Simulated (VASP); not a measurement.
# GaNi (Pm-3m) in VASP: single point with PBEsol

Aim: the single point of GaNi with PBEsol.

Program: VASP 6.6.1. These are calculated values, not measurements. Logs are shortened: lines on timing, memory, paths and dates and some standing lists are left out, and cuts for length are marked.

### Step 1. The cell of the first run

It takes space group Pm-3m (No. 221, cubic). The conventional cell has a = 2.873 Å, b = 2.873 Å, c = 2.873 Å, α = 90.00°, β = 90.00°, γ = 90.00°. Within 3.3 Å of Ga (site symmetry m-3m) lie 8 Ni at 2.49 Å and 6 Ga at 2.87 Å. Within 3.3 Å of Ni (site symmetry m-3m) lie 8 Ga at 2.49 Å and 6 Ni at 2.87 Å.

### Step 2. Single point, PBEsol

Contents of INCAR:

```
SYSTEM = GaNi
PREC = Accurate ; ENCUT = 520
EDIFF = 1E-6 ; ISMEAR = 0
SIGMA = 0.1 ; LREAL = .FALSE.
LASPH = .TRUE. ; NELM = 100
ALGO = Normal ; ISIF = 2
LWAVE = .FALSE. ; LCHARG = .TRUE.
GGA = PS ; LELF = .TRUE.
LVHAR = .TRUE. ; NBANDS = 18
```

Contents of KPOINTS:

```
Automatic mesh
0
G
  14 14 14
  0 0 0
```

Contents of POSCAR:

```
GaNi
1.0
    2.8729942129      0.0000000000      0.0000000000
    0.0000000000      2.8729942129      0.0000000000
    0.0000000000      0.0000000000      2.8729942129
Ga Ni
1 1
Direct
    0.5000000000      0.5000000000      0.5000000000
    0.0000000000      0.0000000000      0.0000000000
```

Potentials or basis: VASP PAW PBE potentials, release 64 (Ga_d, Ni).

On the command line:

```sh
> cat potpaw_PBE.64/Ga_d/POTCAR potpaw_PBE.64/Ni/POTCAR > POTCAR
> mpirun -np 1 vasp_std > vasp.out
```

OUTCAR:

```text
SYSTEM = GaNi
   PREC = Accurate
   ENCUT = 520
   EDIFF = 1E-6
   ISMEAR = 0
   LREAL = .FALSE.
   LASPH = .TRUE.
   NELM = 100
   ISIF = 2
   GGA = PS

 ion  position               nearest neighbor table
   1  0.500  0.500  0.500-   2 2.49   2 2.49   2 2.49   2 2.49   2 2.49   2 2.49   2 2.49   2 2.49

   2  0.000  0.000  0.000-   1 2.49   1 2.49   1 2.49   1 2.49   1 2.49   1 2.49   1 2.49   1 2.49

  LATTYP: Found a simple cubic cell.
 ALAT       =     2.8729942129

  Lattice vectors:

 A1 = (   2.8729942129,   0.0000000000,   0.0000000000)
 A2 = (   0.0000000000,   2.8729942129,   0.0000000000)
 A3 = (   0.0000000000,   0.0000000000,   2.8729942129)

Analysis of symmetry for initial positions (statically):
=====================================================================
 Subroutine PRICEL returns:
 Original cell was already a primitive cell.

 Routine SETGRP: Setting up the symmetry group for a
 simple cubic supercell.

 Subroutine GETGRP returns: Found 48 space group operations
 (whereof 48 operations were pure point group operations)
 out of a pool of 48 trial point group operations.

The static configuration has the point symmetry O_h .

Analysis of symmetry for dynamics (positions and initial velocities):
=====================================================================
 Subroutine PRICEL returns:
 Original cell was already a primitive cell.

 Routine SETGRP: Setting up the symmetry group for a
 simple cubic supercell.

 Subroutine GETGRP returns: Found 48 space group operations
 (whereof 48 operations were pure point group operations)
 out of a pool of 48 trial point group operations.

The dynamic configuration has the point symmetry O_h .

 Subroutine INISYM returns: Found 48 space group operations
 (whereof 48 operations are pure point group operations),
 and found     1 'primitive' translations

----------------------------------------------------------------------------------------

                                     Primitive cell

  volume of cell :      23.7140

  direct lattice vectors                    reciprocal lattice vectors
     2.872994213  0.000000000  0.000000000     0.348068922  0.000000000  0.000000000
     0.000000000  2.872994213  0.000000000     0.000000000  0.348068922  0.000000000
     0.000000000  0.000000000  2.872994213     0.000000000  0.000000000  0.348068922

  length of vectors
     2.872994213  2.872994213  2.872994213     0.348068922  0.348068922  0.348068922

  position of ions in fractional coordinates (direct lattice)
     0.500000000  0.500000000  0.500000000
     0.000000000  0.000000000  0.000000000

  ion indices of the primitive-cell ions
   primitive index   ion index
                 1           1
                 2           2

----------------------------------------------------------------------------------------

 KPOINTS: Automatic mesh

Automatic generation of k-mesh.
 Grid dimensions read from file:
 generate k-points for:   14   14   14

 Generating k-lattice:

  Cartesian coordinates                     Fractional coordinates (reciprocal lattice)
     0.024862066  0.000000000  0.000000000     0.071428571  0.000000000  0.000000000
     0.000000000  0.024862066  0.000000000     0.000000000  0.071428571  0.000000000
     0.000000000  0.000000000  0.024862066     0.000000000  0.000000000  0.071428571

  Length of vectors
     0.024862066  0.024862066  0.024862066

  Shift w.r.t. Gamma in fractional coordinates (k-lattice)
     0.000000000  0.000000000  0.000000000

 Subroutine IBZKPT returns following result:
 ===========================================

 Found    120 irreducible k-points:

 Following reciprocal coordinates:
            Coordinates               Weight
  0.000000  0.000000  0.000000      1.000000
  0.071429  0.000000  0.000000      6.000000
  0.142857  0.000000  0.000000      6.000000
  0.214286  0.000000  0.000000      6.000000
  0.285714  0.000000  0.000000      6.000000
  0.357143  0.000000  0.000000      6.000000
[... 16 lines left out ...]
  0.285714  0.214286  0.000000     24.000000
  0.357143  0.214286  0.000000     24.000000
 [... further k-points ...]
   k-points           NKPTS =    120   k-points in BZ     NKDIM =    120   number of bands    NBANDS=     18
   number of dos      NEDOS =    301   number of ions     NIONS =      2
   total plane-waves  NPLWV =  13824
   dimension x,y,z NGX =    24 NGY =   24 NGZ =   24
   dimension x,y,z NGXF=    48 NGYF=   48 NGZF=   48
   ions per type =               1   1
   NGX,Y,Z   is equivalent  to a cutoff of  13.89, 13.89, 13.89 a.u.
   NGXF,Y,Z  is equivalent  to a cutoff of  27.78, 27.78, 27.78 a.u.
 SYSTEM =  GaNi
   PREC   = accura    normal or accurate (medium, high low for compatibility)
   ISTART =      0    job   : 0-new  1-cont  2-samecut
   ICHARG =      2    charge: 1-file 2-atom 10-const
   ISPIN  =      1    spin polarized calculation?
   LNONCOLLINEAR =      F non collinear calculations
   LSORBIT =      F    spin-orbit coupling
   LASPH  =      T    aspherical Exc in radial PAW
   ENCUT  =  520.0 eV  38.22 Ry    6.18 a.u.   5.34  5.34  5.34*2*pi/ulx,y,z
   NELM   =    100;   NELMIN=  2; NELMDL= -5     # of ELM steps
   EDIFF  = 0.1E-05   stopping-criterion for ELM
   LREAL  =      F    real-space projection
   EDIFFG = 0.1E-04   stopping-criterion for IOM
   NSW    =      0    number of steps for IOM
   IBRION =     -1    ionic relax: 0-MD 1-quasi-New 2-CG
   NFREE  =      0    steps in history (QN), initial steepest desc. (CG)
   ISIF   =      2    stress and relaxation
   ISYM   =      2    0-nonsym 1-usesym 2-fastsym
   POTIM  = 0.5000    time-step for ionic-motion
   TEBEG  =    0.0;   TEEND  =   0.0 temperature during run
   PSTRESS=    0.0 pullay stress
   NELECT =      23.0000    total number of electrons
   NUPDOWN=      -1.0000    fix difference up-down
   EMIN   =  10.00;   EMAX   =-10.00  energy-range for DOS
   EFERMI =   0.00;   METHOD = LEGACY
   ISMEAR =     0;   SIGMA  =   0.10  broadening in eV -4-tet -1-fermi 0-gaus
   EFERMI_NEDOS =   21; number of points for ismear=-14 and -15
   IALGO  =     38    algorithm
   IMIX   =      4    mixing-type and parameters
     AMIX     =   0.40;   BMIX     =  1.00
     AMIX_MAG =   1.60;   BMIX_MAG =  1.00
  volume/ion in A,a.u.               =      11.86        80.01
  Fermi-wavevector in a.u.,A,eV,Ry     =   1.620501  3.062303 35.729228  2.626024
  Thomas-Fermi vector in A             =   2.714430
   LORBIT       =      0    0 simple, 1 ext, 2 COOP (PROOUT), +10 PAW based schemes
   GGA     = PS    functional components
   LHFCALC =     F    Hartree Fock is set to
   AEXX    =    0.0000 exact exchange contribution
   IVDW    =     0    specifies the selected vdW correction
   LEPSILON=     F    determine dielectric tensor
   LRPA    =     F    only Hartree local field effects (RPA)
 non-spin polarized calculation
 Gauss-broadening in eV      SIGMA  =   0.10
  energy-cutoff  :      520.00
  volume of cell :       23.71
 maximum number of plane-waves:       657
 NGX is ok and might be reduce to    24
   NGX = 11   NGY = 11   NGZ = 11

 number of electron      23.0000031 magnetization

 Free energy of the ion-electron system (eV)
  ---------------------------------------------------
  ext. energy  EPLUGINS =         0.00000000
  ---------------------------------------------------
  free energy    TOTEN  =       -10.33106785 eV

  energy without entropy =      -10.32671519  energy(sigma->0) =      -10.32889152

 E-fermi :   9.5120     XC(G=0): -13.3215

 val. band max:        9.4474770297   @ k =   0.4286   0.4286   0.2143
 cond. band min:       9.5227830929   @ k =   0.4286   0.4286   0.3571
 fundamental gap:      0.0753060632
 Fermi energy:         9.5120112456

 k-point     1 :       0.0000    0.0000    0.0000
  band No.  band energies     occupation
      1      -5.7594      2.00000
      2      -5.7594      2.00000
      3      -5.4073      2.00000
      4      -5.4073      2.00000
      5      -5.4073      2.00000
      6      -2.8482      2.00000
[... 10 lines left out ...]
     17      21.3562      0.00000
     18      32.4958      0.00000

 k-point     2 :       0.0714    0.0000    0.0000
  band No.  band energies     occupation
      1      -5.7567      2.00000
      2      -5.7458      2.00000
      3      -5.4125      2.00000
      4      -5.4125      2.00000
      5      -5.4062      2.00000
      6      -2.7518      2.00000
[... 10 lines left out ...]
     17      21.9401      0.00000
     18      31.5637      0.00000

 k-point     3 :       0.1429    0.0000    0.0000
  band No.  band energies     occupation
      1      -5.7492      2.00000
      2      -5.7084      2.00000
      3      -5.4268      2.00000
      4      -5.4268      2.00000
      5      -5.4031      2.00000
      6      -2.4620      2.00000
[... 10 lines left out ...]
     17      23.9605      0.00000
     18      29.9497      0.00000

 k-point     4 :       0.2143    0.0000    0.0000
  band No.  band energies     occupation
      1      -5.7383      2.00000
      2      -5.6563      2.00000
      3      -5.4475      2.00000
      4      -5.4475      2.00000
      5      -5.3985      2.00000
      6      -1.9786      2.00000
[... 10 lines left out ...]
     17      26.6289      0.00000
     18      27.9915      0.00000

 k-point     5 :       0.2857    0.0000    0.0000
  band No.  band energies     occupation
      1      -5.7261      2.00000
      2      -5.6007      2.00000
      3      -5.4704      2.00000
      4      -5.4704      2.00000
      5      -5.3935      2.00000
      6      -1.3050      2.00000
[... 10 lines left out ...]
     17      26.0464      0.00000
     18      26.0464      0.00000

 k-point     6 :       0.3571    0.0000    0.0000
  band No.  band energies     occupation
      1      -5.7152      2.00000
      2      -5.5522      2.00000
      3      -5.4909      2.00000
      4      -5.4909      2.00000
      5      -5.3890      2.00000
      6      -0.4523      2.00000
[... 10 lines left out ...]
     17      24.2344      0.00000
     18      24.2344      0.00000

 k-point     7 :       0.4286    0.0000    0.0000
  band No.  band energies     occupation
      1      -5.7076      2.00000
      2      -5.5195      2.00000
      3      -5.5050      2.00000
      4      -5.5050      2.00000
      5      -5.3858      2.00000
      6       0.5446      2.00000
[... 10 lines left out ...]
     17      22.6260      0.00000
     18      22.6260      0.00000

 k-point     8 :       0.5000    0.0000    0.0000
  band No.  band energies     occupation
      1      -5.7049      2.00000
      2      -5.5100      2.00000
      3      -5.5100      2.00000
      4      -5.5080      2.00000
      5      -5.3847      2.00000
      6       1.3367      2.00000
[... 10 lines left out ...]
     17      21.7018      0.00000
     18      22.9544      0.00000
[... 229 lines left out ...]
     17      24.5518      0.00000
     18      25.1910      0.00000

 k-point    20 :       0.4286    0.1429    0.0000
  band No.  band energies     occupation
      1      -5.6763      2.00000
      2      -5.5527      2.00000
      3      -5.5069      2.00000
      4      -5.4830      2.00000
      5      -5.4116      2.00000
      6       0.8600      2.00000
[... 10 lines left out ...]
     17      23.0241      0.00000
     18      25.0090      0.00000

 k-point    21 :       0.5000    0.1429    0.0000
  band No.  band energies     occupation
      1      -5.6737      2.00000
      2      -5.5589      2.00000
      3      -5.5121      2.00000
      4      -5.4710      2.00000
      5      -5.4109      2.00000
      6       1.5736      2.00000
[... 10 lines left out ...]
     17      22.2562      0.00000
     18      24.6660      0.00000

 k-point    22 :       0.2143    0.2143    0.0000
  band No.  band energies     occupation
      1      -5.6865      2.00000
      2      -5.5784      2.00000
      3      -5.5135      2.00000
      4      -5.4509      2.00000
      5      -5.4371      2.00000
      6      -1.1307      2.00000
[... 10 lines left out ...]
     17      26.4412      0.00000
     18      27.7984      0.00000

 k-point    23 :       0.2857    0.2143    0.0000
  band No.  band energies     occupation
      1      -5.6714      2.00000
      2      -5.5491      2.00000
      3      -5.5221      2.00000
      4      -5.4714      2.00000
      5      -5.4404      2.00000
      6      -0.4822      2.00000
[... 10 lines left out ...]
     17      26.5042      0.00000
     18      27.0366      0.00000

 k-point    24 :       0.3571    0.2143    0.0000
  band No.  band energies     occupation
      1      -5.6603      2.00000
      2      -5.5802      2.00000
      3      -5.4934      2.00000
      4      -5.4707      2.00000
      5      -5.4396      2.00000
      6       0.3275      2.00000
[... 10 lines left out ...]
     17      24.9036      0.00000
     18      25.9576      0.00000

 [... further k-points ...]

------------------------ aborting loop because EDIFF is reached ----------------------------------------

  FORCE on cell =-STRESS in cart. coord.  units (eV):
  Direction    XX          YY          ZZ          XY          YZ          ZX
  --------------------------------------------------------------------------------------
  -------------------------------------------------------------------------------------
  Total        0.0399044      0.0399044      0.0399044     -0.0000000      0.0000000     -0.0000000
  in kB        2.6960477      2.6960477      2.6960477     -0.0000000      0.0000000     -0.0000000
  external PRESSURE =       2.6960477 kB  Pullay stress =       0.0000000 kB

 VOLUME and BASIS-vectors are now :
 -----------------------------------------------------------------------------
  energy-cutoff  :      520.00
  volume of cell :       23.71
      direct lattice vectors                 reciprocal lattice vectors
     2.872994213  0.000000000  0.000000000     0.348068922  0.000000000  0.000000000
     0.000000000  2.872994213  0.000000000     0.000000000  0.348068922  0.000000000
     0.000000000  0.000000000  2.872994213     0.000000000  0.000000000  0.348068922

 POSITION                                       TOTAL-FORCE (eV/Angst)
 -----------------------------------------------------------------------------------
      1.43650      1.43650      1.43650         0.000000      0.000000      0.000000
      0.00000      0.00000      0.00000         0.000000      0.000000      0.000000
 -----------------------------------------------------------------------------------
    total drift:                                0.000000      0.000000     -0.000000

  FREE ENERGIE OF THE ION-ELECTRON SYSTEM (eV)
  ---------------------------------------------------
  free  energy   TOTEN  =       -10.3310678486 eV

  energy  without entropy=      -10.3267151895  energy(sigma->0) =      -10.32889152
```

Wall time 26 s (1 thread of AMD EPYC 9R45 (Zen 5), shared host); peak memory 0.15 GiB.

What came out:

* Free energy: -10.3311 eV
* Pressure: 0.3 GPa
* Band gap on the k mesh: zero (an odd number of electrons rules out a gap without spin polarisation)

Caveat: the PAW data sets were made with another functional, which shifts forces and pressure a little. Spin polarisation is off, so any magnetic state and its effect on volume and gap are missing.

The gap in the log of VASP goes by the Fermi energy; the results here count the filled bands.